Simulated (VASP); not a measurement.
**The (0 0 1) face of Hf2Cu in VASP**

How does the (0 0 1) face of Hf2Cu behave as a surface? The start is a cell from a database of measured crystal structures.

Calculated with VASP 6.6.1; PBEsol with D3(BJ); plane waves and PAW (Hf_pv, Cu_pv).

### Step 1. The starting structure

The structure is tetragonal, space group I4/mmm (No. 139). Conventional cell: a = 3.170 Å, b = 3.170 Å, c = 11.133 Å, α = 90.00°, β = 90.00°, γ = 90.00°. Nearest to Hf lie 4 Cu at 2.86 Å and 8 Hf at 3.01 to 3.17 Å. Nearest to Cu lie 8 Hf at 2.86 Å and 4 Cu at 3.17 Å. Farther neighbours are not listed.

### Step 2. The bulk reference

The surface energy counts from the bulk crystal, run with the slab's cutoff and functional on a dense mesh.

INCAR reads:

```
SYSTEM = Hf2Cu
PREC = Normal
ENCUT = 370
EDIFF = 1E-05
NELM = 120
ISMEAR = 0
SIGMA = 0.1
LREAL = .FALSE.
ALGO = Fast
GGA = PS
IVDW = 12
NBANDS = 24
LORBIT = 11
LWAVE = .FALSE.
LCHARG = .FALSE.
KPAR = 2
```

POSCAR reads:

```
Hf2Cu
1.0
   -1.5847500000      1.5847500000      5.5666500000
    1.5847500000     -1.5847500000      5.5666500000
    1.5847500000      1.5847500000     -5.5666500000
Hf Cu
2 1
Direct
    0.6600000000      0.6600000000      0.0000000000
    0.3400000000      0.3400000000      0.0000000000
    0.0000000000      0.0000000000      0.0000000000
```

KPOINTS reads:

```
Automatic mesh
0
Gamma
18 18 18
0 0 0
```

The projector-augmented-wave data sets are Hf_pv and Cu_pv (PBE family, release 64).

The run is started by

```sh
> mpirun -np 2 vasp_std
```

Output:

```text
[banner, memory and clock lines left out]
running    2 mpi-ranks, on    1 nodes
 distrk:  each k-point on    1 cores,    2 groups
 distr:  one band on    1 cores,    1 groups

 POSCAR found type information on POSCAR HfCu
 POSCAR found :  2 types and       3 ions
|                                                                             |
|               ----> ADVICE to this user running VASP <----                  |
|                                                                             |
|     You enforced a specific xc type in the INCAR file but a different       |
|     [... a line on the potential file left out ...]
|     I HOPE YOU KNOW WHAT YOU ARE DOING!                                     |
|                                                                             |

 LDA part: xc-table for (Slater+PW92), standard interpolation
 POSCAR, INCAR and KPOINTS ok, starting setup
 FFT: planning ... GRIDC
 FFT: planning ... GRID_SOFT
 FFT: planning ... GRID
 WAVECAR not read
 entering main loop
       N       E                     dE             d eps       ncg     rms          rms(c)
DAV:   1     0.202765488453E+03    0.20277E+03   -0.19405E+04 26976   0.129E+03
DAV:   2    -0.203727539100E+02   -0.22314E+03   -0.21706E+03 26360   0.391E+02
DAV:   3    -0.289919183521E+02   -0.86192E+01   -0.84290E+01 29160   0.682E+01
DAV:   4    -0.291664069027E+02   -0.17449E+00   -0.17426E+00 26840   0.109E+01
DAV:   5    -0.291716139828E+02   -0.52071E-02   -0.52062E-02 31008   0.169E+00    0.878E+01
RMM:   6    -0.365169993974E+02   -0.73454E+01   -0.99891E+01 29494   0.807E+01    0.557E+01
RMM:   7    -0.257261745955E+02    0.10791E+02   -0.40663E+01 23169   0.564E+01    0.290E+01
RMM:   8    -0.274953319821E+02   -0.17692E+01   -0.65947E+00 24216   0.195E+01    0.319E+01
RMM:   9    -0.262496168648E+02    0.12457E+01   -0.10034E+01 23761   0.298E+01    0.908E+00
RMM:  10    -0.261608085021E+02    0.88808E-01   -0.36177E-01 29323   0.446E+00    0.839E+00
RMM:  11    -0.258599574025E+02    0.30085E+00   -0.19222E-01 24779   0.310E+00    0.354E+00
RMM:  12    -0.258264171104E+02    0.33540E-01   -0.43142E-02 27326   0.106E+00    0.332E+00
RMM:  13    -0.258047817835E+02    0.21635E-01   -0.15084E-02 30905   0.612E-01    0.276E+00
RMM:  14    -0.257930745426E+02    0.11707E-01   -0.62530E-03 28945   0.369E-01    0.239E+00
RMM:  15    -0.257611965396E+02    0.31878E-01   -0.62182E-02 38600   0.163E+00    0.494E-01
RMM:  16    -0.257641700821E+02   -0.29735E-02   -0.35256E-03 29009   0.332E-01    0.848E-01
RMM:  17    -0.257628454638E+02    0.13246E-02   -0.12600E-03 30545   0.182E-01    0.712E-01
RMM:  18    -0.257617524421E+02    0.10930E-02   -0.69566E-04 29209   0.143E-01    0.568E-01
RMM:  19    -0.257598337215E+02    0.19187E-02   -0.57080E-03 35698   0.511E-01    0.269E-02
RMM:  20    -0.257598690188E+02   -0.35297E-04   -0.39128E-04 29195   0.689E-02    0.216E-02
RMM:  21    -0.257598713235E+02   -0.23047E-05   -0.25985E-05 20195   0.235E-02
   1 F= -.27305183E+02 E0= -.27301694E+02  d E =-.697848E-02
```

It took 4.4 min on 2 MPI ranks of Intel Xeon Platinum 8259CL at 2.50GHz (Skylake/Cascade Lake), shared host; peak memory 0.9 GiB.

The logs omit lines about the potential files and the build; timing stands in the text.

From OUTCAR (step 2):

```text
ion  position               nearest neighbor table
   1  0.660  0.660  0.000-   3 2.86   3 2.86   3 2.86   3 2.86   2 3.01   2 3.01   2 3.01   2 3.01
                             2 3.56
   2  0.340  0.340  0.000-   3 2.86   3 2.86   3 2.86   3 2.86   1 3.01   1 3.01   1 3.01   1 3.01
                             1 3.56
   3  0.000  0.000  0.000-   1 2.86   1 2.86   1 2.86   2 2.86   1 2.86   2 2.86   2 2.86   2 2.86

  LATTYP: Found a body centered tetragonal cell.
 ALAT       =     3.1695000000
 C/A-ratio  =     3.5126360625

 Subroutine GETGRP returns: Found 16 space group operations
 (whereof 16 operations were pure point group operations)

The static configuration has the point symmetry D_4h.

 Found    480 irreducible k-points:

   k-points           NKPTS =    480   k-points in BZ     NKDIM =    480   number of bands    NBANDS=     24

   dimension x,y,z NGX =    28 NGY =   28 NGZ =   28
   dimension x,y,z NGXF=    56 NGYF=   56 NGZF=   56

   ENCUT  =  370.0 eV  27.19 Ry    5.21 a.u.   9.41  9.41  9.41*2*pi/ulx,y,z

   NELECT =      37.0000    total number of electrons

 k-points in reciprocal lattice and weights: Automatic mesh
   0.00000000  0.00000000  0.00000000       0.000
   0.05555556  0.00000000  0.00000000       0.001
   0.11111111  0.00000000  0.00000000       0.001
   0.16666667 -0.00000000  0.00000000       0.001
   0.22222222 -0.00000000  0.00000000       0.001
   0.27777778 -0.00000000  0.00000000       0.001
   0.33333333 -0.00000000  0.00000000       0.001
   0.38888889 -0.00000000  0.00000000       0.001
   0.44444444 -0.00000000  0.00000000       0.001
[...]
-0.44444444 -0.44444444  0.44444444       0.000
   0.50000000  0.50000000  0.50000000       0.000

 average (electrostatic) potential at core
       1 -36.6271       2 -36.6271       3 -81.4951

 E-fermi :   5.2437

 k-point     1 :       0.0000    0.0000    0.0000
  band No.  band energies     occupation
    ...
     14       2.0979      2.00000
     15       2.0980      2.00000
     16       2.2510      2.00000
     17       3.3650      2.00000
     18       4.1994      2.00000
     19       5.9992      0.00000
     20       7.5043      0.00000
     21       7.5043      0.00000
     22       8.3331      0.00000
     23       8.4926      0.00000
    ...

 k-point     2 :       0.0556    0.0000    0.0000
  band No.  band energies     occupation
    ...
     14       2.0980      2.00000
     15       2.1050      2.00000
     16       2.2414      2.00000
     17       3.4139      2.00000
     18       4.1735      2.00000
     19       5.9993      0.00000
     20       7.3009      0.00000
     21       7.4782      0.00000
     22       7.9728      0.00000
     23       8.5077      0.00000
    ...

 k-point     3 :       0.1111    0.0000    0.0000
  band No.  band energies     occupation
    ...
     14       2.0980      2.00000
     15       2.1535      2.00000
     16       2.2140      2.00000
     17       3.5523      2.00000
     18       4.0983      2.00000
     19       6.0088      0.00000
     20       6.9571      0.00000
     21       7.4077      0.00000
     22       7.5287      0.00000
     23       8.1714      0.00000
    ...

 Edisp (eV)   -1.54531

  Total      -3.68099    -3.68099    -3.47715     0.00000     0.00000     0.00000
  in kB    -105.46303  -105.46303   -99.62279     0.00000     0.00000     0.00000
  external pressure =     -103.52 kB  Pullay stress =        0.00 kB

  energy-cutoff  :      370.00
  volume of cell :       55.92
      direct lattice vectors                 reciprocal lattice vectors
    -1.584750000  1.584750000  5.566650000     0.000000000  0.315507178  0.089820628
     1.584750000 -1.584750000  5.566650000     0.315507178  0.000000000  0.089820628
     1.584750000  1.584750000 -5.566650000     0.315507178  0.315507178  0.000000000

 POSITION                                       TOTAL-FORCE (eV/Angst)
 -----------------------------------------------------------------------------------
      0.00000      0.00000      7.34798        -0.000000     -0.000000     -0.668509
      0.00000      0.00000      3.78532         0.000000      0.000000      0.668509
      0.00000      0.00000      0.00000        -0.000000     -0.000000      0.000000
 -----------------------------------------------------------------------------------
    total drift:                               -0.000000      0.000000     -0.000000

  FREE ENERGIE OF THE ION-ELECTRON SYSTEM (eV)
  ---------------------------------------------------
  free  energy   TOTEN  =       -27.3051834912 eV

  energy  without entropy=      -27.2982050102  energy(sigma->0) =      -27.30169425

 total charge
# of ion       s       p       d       tot
------------------------------------------
    1        0.394   6.417   1.565   8.377
    2        0.394   6.417   1.565   8.377
    3        0.355   6.186   8.807  15.347
--------------------------------------------------
tot          1.143  19.021  11.937  32.101

[... 3 further parts left out ...]
```

This run has no spin polarisation. Its electron count is odd, so without a moment it is a metal by construction. Harder data sets than Hf_pv exist (the GW ones), and pressures, volumes and forces can shift noticeably with them. The PAW data sets were made with PBE, which is usual practice but a small mismatch for other functionals. Dispersion corrections of this kind ignore metallic screening and tend to overbind metals.

Numbers from this step:

* electronic cycles: 21
* electrons: 37
* free energy (TOTEN): -27.31 eV
* energy at zero smearing: -27.30 eV
* Fermi energy: 5.244 eV
* labelled metallic, from the levels on this mesh: yes

Force by atom:

| atom | x (eV/Å) | y (eV/Å) | z (eV/Å) | size |
| --- | --- | --- | --- | --- |
| Hf1 | 0.000 | 0.000 | -0.669 | 0.669 |
| Hf2 | 0.000 | 0.000 | 0.669 | 0.669 |
| Cu3 | 0.000 | 0.000 | 0.000 | 0.000 |

The bulk cell was not relaxed and keeps forces of up to 0.67 eV/Å. A relaxed slab gains this strain too, so surface energies counted from it come out too low.

Energy at zero smearing: -27.30169 eV.

(Continued in part 2 of 5.)

[Lines on the potential files, build, host, timing and source positions are cut from VASP's logs without a mark.]

[Logs are printed without paths, hosts, clocks, repeated set-up lines and the standing remarks that a program may print on its own settings, such as how far it seeks lower states.]

[Hosts, paths, dates, database ids (printed as entryN), source tags and the programs' standing remarks are cut or masked in the printed files.]

[In band tables of VASP the shares of atoms and orbitals are scaled to a sum of 1 inside the atoms' spheres.]

[Runs that stopped without an error message from VASP are left out.]
